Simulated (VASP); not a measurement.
# MgTeH12O9 (R3) in VASP: notebook

The runs below take MgTeH12O9 through electric field gradients, with PBE, r2SCAN.

All numbers are computed with VASP 6.6.1; they aren't measurements. Logs are shortened: lines on timing, memory, paths and dates and some standing lists are left out, and cuts for length are marked.

**1. The crystal as given**

Symmetry: R3, No. 146, trigonal system. Conventional cell: a = 9.047 Å, b = 9.047 Å, c = 9.034 Å, α = 90.00°, β = 90.00°, γ = 120.00°. Around Mg (site symmetry 3) lie 6 O at 2.09 to 2.15 Å. Te (site symmetry 3) is surrounded by 3 O at 1.90 Å. H (site symmetry 1) has 1 O at 1.01 Å as nearest neighbours. H (site symmetry 1) has 1 O at 1.02 Å as nearest neighbours. H (site symmetry 1) has 1 O at 1.01 Å as nearest neighbours. Around H (site symmetry 1) lie 1 O at 0.99 Å. Around O (site symmetry 1) lie 2 H at 1.01 to 1.02 Å. Around O (site symmetry 1) lie 2 H at 0.99 to 1.01 Å.

The cell comes from a database or a generator and needn't be the stable form of this composition.

**2. Electric field gradients, PBE**

Contents of INCAR:

```
PREC = Accurate
ENCUT = 520
EDIFF = 1E-8
ISMEAR = -1
SIGMA = 0.02
LREAL = Auto
LASPH = True
NELM = 100
ALGO = Fast
ISIF = 2
LWAVE = False
LCHARG = False
GGA = PE
LEFG = True
NBANDS = 54
```

Contents of KPOINTS:

```
Automatic mesh
0
Gamma
  4 4 4
```

Contents of POSCAR:

```
MgTeH12O9
1.0
    4.5237448273      2.6117852938      3.0114706177
   -4.5237448273      2.6117852938      3.0114706177
    0.0000000000     -5.2235705876      3.0114706177
Mg Te H O
1 1 12 9
Direct
    0.9934670000      0.9934670000      0.9934670000
    0.4617340000      0.4617340000      0.4617340000
    0.1856480000      0.6153860000      0.8263590000
    0.6153860000      0.8263590000      0.1856480000
    0.8263590000      0.1856480000      0.6153860000
    0.9271260000      0.5789120000      0.7200330000
    0.5789120000      0.7200330000      0.9271260000
    0.7200330000      0.9271260000      0.5789120000
    0.8725980000      0.3620320000      0.2628010000
    0.3620320000      0.2628010000      0.8725980000
    0.2628010000      0.8725980000      0.3620320000
    0.9624560000      0.4520240000      0.0427970000
    0.4520240000      0.0427970000      0.9624560000
    0.0427970000      0.9624560000      0.4520240000
    0.0348570000      0.6569650000      0.8588310000
    0.6569650000      0.8588310000      0.0348570000
    0.8588310000      0.0348570000      0.6569650000
    0.9371210000      0.3174200000      0.1204810000
    0.3174200000      0.1204810000      0.9371210000
    0.1204810000      0.9371210000      0.3174200000
    0.7695000000      0.4175550000      0.5057980000
    0.4175550000      0.5057980000      0.7695000000
    0.5057980000      0.7695000000      0.4175550000
```

Potentials or basis: VASP PAW PBE potentials, release 64 (Mg, Te, H, O).

Run with:

```
$ cat potpaw_PBE.64/Mg/POTCAR potpaw_PBE.64/Te/POTCAR potpaw_PBE.64/H/POTCAR potpaw_PBE.64/O/POTCAR > POTCAR
$ mpirun -np 1 vasp_std > vasp.out
```

OUTCAR:

```text
PREC = Accurate
   ENCUT = 520
   EDIFF = 1E-8
   ISMEAR = -1
   LREAL = Auto
   LASPH = True
   NELM = 100
   ISIF = 2
   GGA = PE

 ion  position               nearest neighbor table
   1  0.993  0.993  0.993-  18 2.09  19 2.09  20 2.09  15 2.15  16 2.15  17 2.15
   2  0.462  0.462  0.462-  21 1.90  23 1.90  22 1.90
   3  0.186  0.615  0.826-  15 1.01
   4  0.615  0.826  0.186-  16 1.01
   5  0.826  0.186  0.615-  17 1.01
   6  0.927  0.579  0.720-  15 1.02
   7  0.579  0.720  0.927-  16 1.02
   8  0.720  0.927  0.579-  17 1.02
   9  0.873  0.362  0.263-  18 1.01
  10  0.362  0.263  0.873-  19 1.01
  11  0.263  0.873  0.362-  20 1.01
  12  0.962  0.452  0.043-  18 0.99
  13  0.452  0.043  0.962-  19 0.99
  14  0.043  0.962  0.452-  20 0.99
  15  0.035  0.657  0.859-   3 1.01   6 1.02   1 2.15
  16  0.657  0.859  0.035-   4 1.01   7 1.02   1 2.15
  17  0.859  0.035  0.657-   5 1.01   8 1.02   1 2.15
  18  0.937  0.317  0.120-  12 0.99   9 1.01   1 2.09
  19  0.317  0.120  0.937-  13 0.99  10 1.01   1 2.09
  20  0.120  0.937  0.317-  14 0.99  11 1.01   1 2.09
  21  0.770  0.418  0.506-   2 1.90
  22  0.418  0.506  0.770-   2 1.90
  23  0.506  0.770  0.418-   2 1.90

  LATTYP: Found a trigonal (rhomboedric) cell.
 ALAT       =     6.0294813180
 COS(alpha) =    -0.1258130719

  Lattice vectors:

 A1 = (   4.5237448273,   2.6117852938,   3.0114706177)
 A2 = (  -4.5237448273,   2.6117852938,   3.0114706177)
 A3 = (   0.0000000000,  -5.2235705876,   3.0114706177)

Analysis of symmetry for initial positions (statically):
=====================================================================
 Subroutine PRICEL returns:
 Original cell was already a primitive cell.

 Routine SETGRP: Setting up the symmetry group for a
 trigonal (rhombohedral) supercell.

 Subroutine GETGRP returns: Found  3 space group operations
 (whereof  3 operations were pure point group operations)
 out of a pool of 12 trial point group operations.

The static configuration has the point symmetry C_3 .

Analysis of symmetry for dynamics (positions and initial velocities):
[... 206 lines left out ...]
      6     -19.0667      2.00000
[... 717 lines left out ...]
     48       9.9322      0.00000
     49      10.4191      0.00000
 [bands above 49 left out]

------------------------ aborting loop because EDIFF is reached ----------------------------------------

  FORCE on cell =-STRESS in cart. coord.  units (eV):
  Direction    XX          YY          ZZ          XY          YZ          ZX
  --------------------------------------------------------------------------------------
  -------------------------------------------------------------------------------------
  Total       -0.0866837     -0.0866837     -0.2935126      0.0000006      0.0000000      0.0000000
  in kB       -0.6505530     -0.6505530     -2.2027835      0.0000047      0.0000000      0.0000000
  external PRESSURE =      -1.1679632 kB  Pullay stress =       0.0000000 kB

 VOLUME and BASIS-vectors are now :
 -----------------------------------------------------------------------------
  energy-cutoff  :      520.00
  volume of cell :      213.48
      direct lattice vectors                 reciprocal lattice vectors
     4.523744827  2.611785294  3.011470618     0.110527896  0.063813311  0.110687892
    -4.523744827  2.611785294  3.011470618    -0.110527896  0.063813311  0.110687892
     0.000000000 -5.223570588  3.011470618     0.000000000 -0.127626622  0.110687892

 POSITION                                       TOTAL-FORCE (eV/Angst)
 -----------------------------------------------------------------------------------
      0.00000      0.00000      8.97539         0.000000     -0.000000     -0.005634
      0.00000      0.00000      4.17150         0.000000     -0.000000     -0.019146
     -1.94403     -2.22442      4.90085        -0.001560      0.001062     -0.002011
     -0.95439      2.79578      4.90085         0.001700      0.000820     -0.002011
      2.89841     -0.57137      4.90085        -0.000140     -0.001882     -0.002011
      1.57523      0.17230      6.70375        -0.007880     -0.018614     -0.000573
[... 15 lines left out ...]
     -0.39919     -1.60794      5.09798        -0.010999      0.006899     -0.007821
     -1.19292      1.14968      5.09798         0.011474      0.006076     -0.007821
 -----------------------------------------------------------------------------------
    total drift:                                0.000000      0.000000     -0.011617

  FREE ENERGIE OF THE ION-ELECTRON SYSTEM (eV)
  ---------------------------------------------------
  free  energy   TOTEN  =      -117.5884239037 eV

  energy  without entropy=     -117.5884239037  energy(sigma->0) =     -117.58842390

 Electric field gradients (V/A^2)
---------------------------------------------------------------------
 ion       V_xx      V_yy      V_zz      V_xy      V_xz      V_yz
---------------------------------------------------------------------
   1       0.489     0.489    -0.977     0.000    -0.000     0.000
   2     200.381   200.381  -400.762    -0.000     0.000     0.000
   3      15.226    -6.290    -8.936    15.924     9.386     3.942
   4     -14.702    23.638    -8.936     1.355    -1.280   -10.100
   5      12.880    -3.943    -8.936   -17.279    -8.107     6.158
   6     -10.013   -11.420    21.433    -0.040     6.126    -8.473
[... 15 lines left out ...]
  22     -42.571    54.277   -11.706    25.547   -21.918   -65.256
  23       7.940     3.766   -11.706   -54.710   -45.554    51.609
---------------------------------------------------------------------

 Electric field gradients after diagonalization (V/A^2)
 (convention: |V_zz| > |V_xx| > |V_yy|)
----------------------------------------------------------------------
 ion       V_xx      V_yy      V_zz     asymmetry (V_yy - V_xx)/ V_zz
----------------------------------------------------------------------
   1       0.489     0.489    -0.977       0.000
   2     200.381   200.381  -400.762       0.000
   3     -14.999   -11.582    26.581       0.129
   4     -14.999   -11.582    26.581       0.129
   5     -14.999   -11.582    26.581       0.129
   6     -14.106   -10.416    24.521       0.150
[... 15 lines left out ...]
  22     -56.246   -45.812   102.057       0.102
  23     -56.246   -45.812   102.057       0.102
----------------------------------------------------------------------

           NMR quadrupolar parameters

 Cq : quadrupolar parameter    Cq=e*Q*V_zz/h
 eta: asymmetry parameters     (V_yy - V_xx)/ V_zz
 Q  : nuclear electric quadrupole moment in mb (millibarn)
----------------------------------------------------------------------
 ion       Cq(MHz)       eta       Q (mb)
----------------------------------------------------------------------
   1      -0.002       0.000       1.000
   2      -0.969       0.000       1.000
   3       0.064       0.129       1.000
   4       0.064       0.129       1.000
   5       0.064       0.129       1.000
   6       0.059       0.150       1.000
[... 15 lines left out ...]
  22       0.247       0.102       1.000
  23       0.247       0.102       1.000
----------------------------------------------------------------------
```

OSZICAR:

```text
N       E                     dE             d eps       ncg     rms          rms(c)
DAV:   1     0.423212085570E+03    0.42321E+03   -0.36988E+04  1544   0.123E+03
DAV:   2    -0.929765366691E+02   -0.51619E+03   -0.50138E+03  1820   0.284E+02
DAV:   3    -0.130810036752E+03   -0.37834E+02   -0.37596E+02  1850   0.813E+01
[... 11 lines left out ...]
RMM:  15    -0.117588426660E+03   -0.26802E-05   -0.21931E-05  1997   0.150E-02    0.132E-02
RMM:  16    -0.117588423758E+03    0.29018E-05   -0.17939E-05  1919   0.159E-02    0.165E-03
RMM:  17    -0.117588423867E+03   -0.10886E-06   -0.17903E-06  1941   0.523E-03    0.257E-03
RMM:  18    -0.117588423912E+03   -0.45401E-07   -0.34400E-07  1905   0.186E-03    0.860E-04
RMM:  19    -0.117588423904E+03    0.85010E-08   -0.69338E-08  1684   0.793E-04
   1 F= -.11758842E+03 E0= -.11758842E+03  d E =-.355874E-10
```

Run time: 3.5 min. Hardware: 1 thread of AMD EPYC 9R45 (Zen 5), shared host; peak memory 0.36 GiB.

Results:

```yaml
Free_energy: -117.5884 eV
Pressure: -0.1 GPa
Largest_force: 0.060 eV/Å
Band_gap_on_the_k_mesh: 4.42 eV, indirect (least direct gap 4.50 eV)
```

Forces in eV/Å, atoms in the order of the input:
```
Mg   0.000  0.000 -0.006
Te   0.000  0.000 -0.019
H   -0.002  0.001 -0.002
H    0.002  0.001 -0.002
H    0.000 -0.002 -0.002
H   -0.008 -0.019 -0.001
H   -0.012  0.016 -0.001
H    0.020  0.002 -0.001
H    0.025  0.051 -0.018
H    0.032 -0.047 -0.018
H   -0.057 -0.004 -0.018
H    0.022 -0.005 -0.007
H   -0.016 -0.017 -0.007
H   -0.007  0.022 -0.007
O   -0.030 -0.019  0.026
O   -0.001  0.035  0.026
O    0.031 -0.017  0.026
O    0.000 -0.013  0.018
O   -0.012  0.006  0.018
O    0.011  0.007  0.018
O    0.000 -0.013 -0.008
O   -0.011  0.007 -0.008
O    0.011  0.006 -0.008
```

Levels at points of the mesh, in eV from the valence-band top:
```csv
k point,band 33,band 34,band 35,band 36,band 37,band 38,band 39,band 40,band 41,band 42
"(0.00, 0.00, 0.00)",-0.97,-0.59,-0.59,-0.48,-0.22,5.24,5.24,5.37,6.96,9.03
"(0.50, 0.00, 0.00)",-0.85,-0.65,-0.61,-0.42,-0.01,4.63,5.21,6.16,7.28,7.62
"(0.50, 0.50, 0.00)",-0.83,-0.66,-0.58,-0.42,-0.09,4.42,4.92,6.27,7.83,8.23
"(0.50, 0.50, 0.50)",-0.82,-0.64,-0.64,-0.33,0.00,4.54,4.54,6.09,8.25,8.25
```

Electric field gradients, principal values (V/Å²):
```csv
atom,Vxx,Vyy,Vzz
1 Mg,0.489,0.489,-0.977
2 Te,200.381,200.381,-400.762
3 H,-11.582,-14.999,26.581
4 H,-11.582,-14.999,26.581
5 H,-11.582,-14.999,26.581
6 H,-10.416,-14.106,24.521
7 H,-10.416,-14.106,24.521
8 H,-10.416,-14.106,24.521
9 H,-11.539,-15.392,26.931
10 H,-11.539,-15.392,26.931
11 H,-11.539,-15.392,26.931
12 H,-13.825,-18.076,31.902
13 H,-13.825,-18.076,31.902
14 H,-13.825,-18.076,31.902
15 O,12.137,96.473,-108.610
16 O,12.137,96.473,-108.610
17 O,12.137,96.473,-108.610
18 O,18.153,113.982,-132.135
19 O,18.153,113.982,-132.135
20 O,18.153,113.982,-132.135
21 O,-45.812,-56.246,102.057
22 O,-45.812,-56.246,102.057
23 O,-45.812,-56.246,102.057
```

Caveat: spin-orbit coupling is left out, which moves the levels of the heavy elements. A hybrid or GW would open this gap; PBE tends to underestimate it.

(Part 1 of 2 ends here.)
